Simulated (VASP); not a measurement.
# ScCu (P4mm) in VASP: a series of runs

ScCu is run at these levels: r2SCAN; tasks: single point.

Everything below comes from runs of VASP 6.6.1. Logs are shortened: lines on timing, memory, paths and dates and some standing lists are left out, and cuts for length are marked.

### Step 1. The cell of the first run

It takes space group P4mm (No. 99, tetragonal). The conventional cell has a = 3.256 Å, b = 3.256 Å, c = 3.256 Å, α = 90.00°, β = 90.00°, γ = 90.00°. Within 3.6 Å of Sc (site symmetry 4mm) lie 8 Cu at 2.72 to 2.92 Å and 6 Sc at 3.26 Å. Cu (site symmetry 4mm) has 8 Sc at 2.72 to 2.92 Å and 6 Cu at 3.26 Å within 3.6 Å.

### Step 2. Single point, r2SCAN (all Cu atoms moved +0.175 Å, as atom 2 along Cartesian [0 0 1])

Input file POSCAR:

```
ScCu
1.0
    3.2560000000      0.0000000000      0.0000000000
    0.0000000000      3.2560000000      0.0000000000
    0.0000000000      0.0000000000      3.2560000000
Sc Cu
1 1
Direct
    0.5000000000      0.5000000000      0.5000000000
    0.0000000000      0.0000000000      0.0537469287
```

Input file INCAR.step1:

```
ALGO     = Normal         # electronic algorithm
EDIFF    = 1E-4           # SCF threshold, eV
ENCUT    = 520            # plane-wave cutoff, eV
GGA      = PE             # functional
ISMEAR   = 0              # smearing method
LASPH    = T              # aspherical terms in the spheres
LCHARG   = F              # write CHGCAR
LREAL    = F              # projectors in reciprocal space
LWAVE    = T              # write WAVECAR
NBANDS   = 18             # bands
NELM     = 80             # most SCF steps
PREC     = Accurate       # precision mode
SIGMA    = 0.15           # smearing width, eV
```

Input file INCAR.step2:

```
ALGO     = Normal         # electronic algorithm
EDIFF    = 1E-7           # SCF threshold, eV
ENCUT    = 520            # plane-wave cutoff, eV
ISIF     = 2              # what is computed and relaxed
ISMEAR   = 0              # smearing method
ISTART   = 1            
LASPH    = T              # aspherical terms in the spheres
LCHARG   = T              # write CHGCAR
LELF     = T              # ELF
LMIXTAU  = T            
LREAL    = F              # projectors in reciprocal space
LVHAR    = T            
LWAVE    = F              # write WAVECAR
METAGGA  = R2SCAN         # meta-GGA
NBANDS   = 18             # bands
NELM     = 80             # most SCF steps
PREC     = Accurate       # precision mode
SIGMA    = 0.15           # smearing width, eV
```

Input file KPOINTS:

```
k-points
0
Gamma
  14 14 14
```

Potentials or basis: VASP PAW PBE potentials, release 64 (Sc_sv, Cu).

The run is started by

```sh
$ cat potpaw_PBE.64/Sc_sv/POTCAR potpaw_PBE.64/Cu/POTCAR > POTCAR
$ cp INCAR.step1 INCAR
$ mpirun -np 1 vasp_std > vasp.out
$ cp INCAR.step2 INCAR
$ mpirun -np 1 vasp_std > vasp.out
```

OUTCAR:

```text
EDIFF = 1E-7
   ENCUT = 520
   ISIF = 2
   ISMEAR = 0
   ISTART = 1
   LASPH = T
   LREAL = F
   METAGGA = R2SCAN
   NELM = 80
   PREC = Accurate

 ion  position               nearest neighbor table
   1  0.500  0.500  0.500-   2 2.72   2 2.72   2 2.72   2 2.72   2 2.92   2 2.92   2 2.92   2 2.92

   2  0.000  0.000  0.054-   1 2.72   1 2.72   1 2.72   1 2.72   1 2.92   1 2.92   1 2.92   1 2.92

  LATTYP: Found a simple cubic cell.
 ALAT       =     3.2560000000

  Lattice vectors:

 A1 = (   3.2560000000,   0.0000000000,   0.0000000000)
 A2 = (   0.0000000000,   3.2560000000,   0.0000000000)
 A3 = (   0.0000000000,   0.0000000000,   3.2560000000)

Analysis of symmetry for initial positions (statically):
=====================================================================
 Subroutine PRICEL returns:
 Original cell was already a primitive cell.

 Routine SETGRP: Setting up the symmetry group for a
 simple cubic supercell.

 Subroutine GETGRP returns: Found  8 space group operations
 (whereof  8 operations were pure point group operations)
 out of a pool of 48 trial point group operations.

The static configuration has the point symmetry C_4v.

Analysis of symmetry for dynamics (positions and initial velocities):
=====================================================================
 Subroutine PRICEL returns:
 Original cell was already a primitive cell.

 Routine SETGRP: Setting up the symmetry group for a
 simple cubic supercell.

 Subroutine GETGRP returns: Found  8 space group operations
 (whereof  8 operations were pure point group operations)
 out of a pool of 48 trial point group operations.

The dynamic configuration has the point symmetry C_4v.

 Subroutine INISYM returns: Found  8 space group operations
 (whereof  8 operations are pure point group operations),
 and found     1 'primitive' translations

----------------------------------------------------------------------------------------

                                     Primitive cell

  volume of cell :      34.5186

  direct lattice vectors                    reciprocal lattice vectors
     3.256000000  0.000000000  0.000000000     0.307125307  0.000000000  0.000000000
     0.000000000  3.256000000  0.000000000     0.000000000  0.307125307  0.000000000
     0.000000000  0.000000000  3.256000000     0.000000000  0.000000000  0.307125307

  length of vectors
     3.256000000  3.256000000  3.256000000     0.307125307  0.307125307  0.307125307

  position of ions in fractional coordinates (direct lattice)
     0.500000000  0.500000000  0.500000000
     0.000000000  0.000000000  0.053746929

  ion indices of the primitive-cell ions
   primitive index   ion index
                 1           1
                 2           2

----------------------------------------------------------------------------------------

 KPOINTS: k-points

Automatic generation of k-mesh.
 Grid dimensions read from file:
 generate k-points for:   14   14   14

 Generating k-lattice:

  Cartesian coordinates                     Fractional coordinates (reciprocal lattice)
     0.021937522  0.000000000  0.000000000     0.071428571  0.000000000  0.000000000
     0.000000000  0.021937522  0.000000000     0.000000000  0.071428571  0.000000000
     0.000000000  0.000000000  0.021937522     0.000000000  0.000000000  0.071428571

  Length of vectors
     0.021937522  0.021937522  0.021937522

  Shift w.r.t. Gamma in fractional coordinates (k-lattice)
     0.000000000  0.000000000  0.000000000

 Subroutine IBZKPT returns following result:
 ===========================================

 Found    288 irreducible k-points:

 Following reciprocal coordinates:
            Coordinates               Weight
  0.000000  0.000000  0.000000      1.000000
  0.071429  0.000000  0.000000      4.000000
  0.000000  0.000000  0.071429      2.000000
  0.142857  0.000000  0.000000      4.000000
  0.000000  0.000000  0.142857      2.000000
  0.214286  0.000000  0.000000      4.000000
[... 16 lines left out ...]
  0.071429  0.000000  0.214286      8.000000
  0.285714  0.071429  0.000000      8.000000
 [... further k-points ...]
   k-points           NKPTS =    288   k-points in BZ     NKDIM =    288   number of bands    NBANDS=     18
   number of dos      NEDOS =    301   number of ions     NIONS =      2
   total plane-waves  NPLWV =  13824
   dimension x,y,z NGX =    24 NGY =   24 NGZ =   24
   dimension x,y,z NGXF=    48 NGYF=   48 NGZF=   48
   ions per type =               1   1
   NGX,Y,Z   is equivalent  to a cutoff of  12.25, 12.25, 12.25 a.u.
   NGXF,Y,Z  is equivalent  to a cutoff of  24.51, 24.51, 24.51 a.u.
 SYSTEM =  unknown system
   PREC   = accura    normal or accurate (medium, high low for compatibility)
   ISTART =      1    job   : 0-new  1-cont  2-samecut
   ICHARG =      0    charge: 1-file 2-atom 10-const
   ISPIN  =      1    spin polarized calculation?
   LNONCOLLINEAR =      F non collinear calculations
   LSORBIT =      F    spin-orbit coupling
   LASPH  =      T    aspherical Exc in radial PAW
   ENCUT  =  520.0 eV  38.22 Ry    6.18 a.u.   6.05  6.05  6.05*2*pi/ulx,y,z
   NELM   =     80;   NELMIN=  2; NELMDL=  0     # of ELM steps
   EDIFF  = 0.1E-06   stopping-criterion for ELM
   LREAL  =      F    real-space projection
   EDIFFG = 0.1E-05   stopping-criterion for IOM
   NSW    =      0    number of steps for IOM
   IBRION =     -1    ionic relax: 0-MD 1-quasi-New 2-CG
   NFREE  =      0    steps in history (QN), initial steepest desc. (CG)
   ISIF   =      2    stress and relaxation
   ISYM   =      2    0-nonsym 1-usesym 2-fastsym
   POTIM  = 0.5000    time-step for ionic-motion
   TEBEG  =    0.0;   TEEND  =   0.0 temperature during run
   PSTRESS=    0.0 pullay stress
   NELECT =      22.0000    total number of electrons
   NUPDOWN=      -1.0000    fix difference up-down
   EMIN   =  10.00;   EMAX   =-10.00  energy-range for DOS
   EFERMI =   0.00;   METHOD = LEGACY
   ISMEAR =     0;   SIGMA  =   0.15  broadening in eV -4-tet -1-fermi 0-gaus
   EFERMI_NEDOS =   21; number of points for ismear=-14 and -15
   IALGO  =     38    algorithm
   IMIX   =      4    mixing-type and parameters
     AMIX     =   0.40;   BMIX     =  1.00
     AMIX_MAG =   1.60;   BMIX_MAG =  1.00
  volume/ion in A,a.u.               =      17.26       116.47
  Fermi-wavevector in a.u.,A,eV,Ry     =   1.408850  2.662340 27.005625  1.984857
  Thomas-Fermi vector in A             =   2.530966
   LORBIT       =      0    0 simple, 1 ext, 2 COOP (PROOUT), +10 PAW based schemes
   METAGGA = R2SCAN    functional components
   LHFCALC =     F    Hartree Fock is set to
   AEXX    =    0.0000 exact exchange contribution
   IVDW    =     0    specifies the selected vdW correction
   LEPSILON=     F    determine dielectric tensor
   LRPA    =     F    only Hartree local field effects (RPA)
 non-spin polarized calculation
 Gauss-broadening in eV      SIGMA  =   0.15
  energy-cutoff  :      520.00
  volume of cell :       34.52
 maximum number of plane-waves:       952
   NGX = 13   NGY = 13   NGZ = 13

 number of electron      21.9999992 magnetization

 Free energy of the ion-electron system (eV)
  ---------------------------------------------------
  ext. energy  EPLUGINS =         0.00000000
  ---------------------------------------------------
  free energy    TOTEN  =       -22.69411267 eV

  energy without entropy =      -22.67981163  energy(sigma->0) =      -22.68696215

 E-fermi :   5.4754     XC(G=0): -11.9770

 val. band max:        5.4700498037   @ k =   0.4286   0.4286   0.0714
 cond. band min:       5.4814766748   @ k =   0.2143   0.0000   0.2857
 fundamental gap:      0.0114268711
 Fermi energy:         5.4753692136

 k-point     1 :       0.0000    0.0000    0.0000
  band No.  band energies     occupation
      1     -46.3443      2.00000
      2     -23.8927      2.00000
      3     -23.8905      2.00000
      4     -23.8905      2.00000
      5      -1.9993      2.00000
      6       1.4325      2.00000
[... 10 lines left out ...]
     17      12.5921      0.00000
     18      12.7720      0.00000

 k-point     2 :       0.0714    0.0000    0.0000
  band No.  band energies     occupation
      1     -46.3432      2.00000
      2     -23.9025      2.00000
      3     -23.8917      2.00000
      4     -23.8895      2.00000
      5      -1.9120      2.00000
      6       1.4545      2.00000
[... 10 lines left out ...]
     17      12.8264      0.00000
     18      12.9958      0.00000

 k-point     3 :       0.0000    0.0000    0.0714
  band No.  band energies     occupation
      1     -46.3432      2.00000
      2     -23.9046      2.00000
      3     -23.8895      2.00000
      4     -23.8895      2.00000
      5      -1.9124      2.00000
      6       1.4507      2.00000
[... 10 lines left out ...]
     17      12.8216      0.00000
     18      12.8216      0.00000

 k-point     4 :       0.1429    0.0000    0.0000
  band No.  band energies     occupation
      1     -46.3402      2.00000
      2     -23.9360      2.00000
      3     -23.8888      2.00000
      4     -23.8867      2.00000
      5      -1.6539      2.00000
      6       1.5146      2.00000
[... 375 lines left out ...]
      4     -23.8816      2.00000
      5      -1.1575      2.00000
      6       1.6069      2.00000
[... 10 lines left out ...]
     17      13.8062      0.00000
     18      14.4191      0.00000

 k-point    23 :       0.0714    0.0000    0.2143
  band No.  band energies     occupation
      1     -46.3348      2.00000
      2     -23.9843      2.00000
      3     -23.8943      2.00000
      4     -23.8816      2.00000
      5      -1.1606      2.00000
      6       1.5942      2.00000
[... 10 lines left out ...]
     17      13.7401      0.00000
     18      14.3969      0.00000

 k-point    24 :       0.2857    0.0714    0.0000
  band No.  band energies     occupation
      1     -46.3298      2.00000
      2     -24.0352      2.00000
      3     -23.8896      2.00000
      4     -23.8791      2.00000
      5      -0.6102      2.00000
      6       1.7045      2.00000
[... 10 lines left out ...]
     17      14.6240      0.00000
     18      15.3570      0.00000

 [... further k-points ...]

------------------------ aborting loop because EDIFF is reached ----------------------------------------

  FORCE on cell =-STRESS in cart. coord.  units (eV):
  Direction    XX          YY          ZZ          XY          YZ          ZX
  --------------------------------------------------------------------------------------
  -------------------------------------------------------------------------------------
  Total       -0.0676626     -0.0676626     -0.1318996      0.0000000      0.0000000      0.0000000
  in kB       -3.1405508     -3.1405508     -6.1221050      0.0000000      0.0000000      0.0000000
  external PRESSURE =      -4.1344022 kB  Pullay stress =       0.0000000 kB

 VOLUME and BASIS-vectors are now :
 -----------------------------------------------------------------------------
  energy-cutoff  :      520.00
  volume of cell :       34.52
      direct lattice vectors                 reciprocal lattice vectors
     3.256000000  0.000000000  0.000000000     0.307125307  0.000000000  0.000000000
     0.000000000  3.256000000  0.000000000     0.000000000  0.307125307  0.000000000
     0.000000000  0.000000000  3.256000000     0.000000000  0.000000000  0.307125307

 POSITION                                       TOTAL-FORCE (eV/Angst)
 -----------------------------------------------------------------------------------
      1.62800      1.62800      1.62800         0.000000      0.000000      0.611348
      0.00000      0.00000      0.17500        -0.000000     -0.000000     -0.611348
 -----------------------------------------------------------------------------------
    total drift:                                0.000000      0.000000      0.003270

  FREE ENERGIE OF THE ION-ELECTRON SYSTEM (eV)
  ---------------------------------------------------
  free  energy   TOTEN  =       -22.6941126729 eV

  energy  without entropy=      -22.6798116254  energy(sigma->0) =      -22.68696215
```

Wall time 2.4 min (1 thread of Intel Xeon 6975P-C (Granite Rapids), shared host); peak memory 0.29 GiB.

Results:

- Free energy: -22.6941 eV
- Pressure: -0.4 GPa
- Largest force: 0.611 eV/Å
- Band gap on the k mesh: zero (bands 11 and 12 overlap by 2.11 eV)

Forces in eV/Å, atoms in the order of the input:
```
Sc   0.000  0.000  0.611
Cu   0.000  0.000 -0.611
```

Stress tensor (GPa, compression positive):
```
-0.31  0.00  0.00
 0.00 -0.31  0.00
 0.00  0.00 -0.61
```

Caveat: the cell differs from its parent crystal (all Cu atoms moved +0.175 Å, as atom 2 along Cartesian [0 0 1]); the PAW data sets were made with another functional, which shifts forces and pressure a little.

### Step 3. Single point, r2SCAN (all Cu atoms moved +0.125 Å, as atom 2 along Cartesian [0 0 1])

Changes to POSCAR since step 2:

```diff
@@ -9,2 +9,2 @@
     0.5000000000      0.5000000000      0.5000000000
-    0.0000000000      0.0000000000      0.0537469287
+    0.0000000000      0.0000000000      0.0383906634
```

Input file INCAR.step1:

```
SYSTEM = ScCu
PREC = Accurate
ENCUT = 520
ISMEAR = 0
SIGMA = 0.15
LREAL = .FALSE.
LASPH = .TRUE.
NELM = 80
NBANDS = 18
GGA = PE
ALGO = Normal
EDIFF = 1E-4
LWAVE = .TRUE.
LCHARG = .FALSE.
```

Input file INCAR.step2:

```
SYSTEM = ScCu
PREC = Accurate
ENCUT = 520
EDIFF = 1E-7
ISMEAR = 0
SIGMA = 0.15
LREAL = .FALSE.
LASPH = .TRUE.
NELM = 80
ALGO = Normal
ISIF = 2
LWAVE = .FALSE.
LCHARG = .TRUE.
METAGGA = R2SCAN
LMIXTAU = .TRUE.
LELF = .TRUE.
LVHAR = .TRUE.
NBANDS = 18
ISTART = 1
```

Input file KPOINTS:

```
regular mesh
0
G
  14 14 14
  0 0 0
```

Potentials or basis: VASP PAW PBE potentials, release 64 (Sc_sv, Cu).

The run is started by

```sh
$ cat potpaw_PBE.64/Sc_sv/POTCAR potpaw_PBE.64/Cu/POTCAR > POTCAR
$ cp INCAR.step1 INCAR
$ mpirun -np 1 vasp_std > vasp.out
$ cp INCAR.step2 INCAR
$ mpirun -np 1 vasp_std > vasp.out
```

It took 2.3 min on 1 thread of Intel Xeon 6975P-C (Granite Rapids), shared host; peak memory 0.29 GiB.

Results (log left out):

| Property | Result |
| --- | --- |
| Free energy | -22.7204 eV |
| Pressure | -0.8 GPa |
| Largest force | 0.433 eV/Å |
| Band gap on the k mesh | zero (bands 11 and 12 overlap by 2.16 eV) |

Forces on the atoms (eV/Å):
```
Sc   0.000  0.000  0.433
Cu   0.000  0.000 -0.433
```

Stress tensor (GPa, compression positive):
```
-0.77  0.00  0.00
 0.00 -0.77  0.00
 0.00  0.00 -0.93
```

Levels at points of the mesh, in eV from the Fermi level:
| k point | band 9 | band 10 | band 11 | band 12 | band 13 | band 14 |
| --- | --- | --- | --- | --- | --- | --- |
| (0.00, 0.00, 0.00) | -3.11 | -3.11 | 0.65 | 0.71 | 3.39 | 3.39 |
| (0.50, 0.00, 0.00) | -3.25 | -3.03 | -2.22 | 0.54 | 1.56 | 1.60 |
| (0.00, 0.00, 0.50) | -3.24 | -3.03 | -2.21 | 0.54 | 1.56 | 1.56 |
| (0.50, 0.50, 0.00) | -2.78 | -1.89 | 0.03 | 0.03 | 1.07 | 2.69 |
| (0.00, 0.50, 0.50) | -2.78 | -1.85 | 0.00 | 0.03 | 1.14 | 2.70 |
| (0.50, 0.50, 0.50) | -2.76 | -1.53 | -1.51 | -1.51 | 3.39 | 4.19 |

Caveat: the cell differs from its parent crystal (all Cu atoms moved +0.125 Å, as atom 2 along Cartesian [0 0 1]); the PAW data sets were made with another functional, which shifts forces and pressure a little.
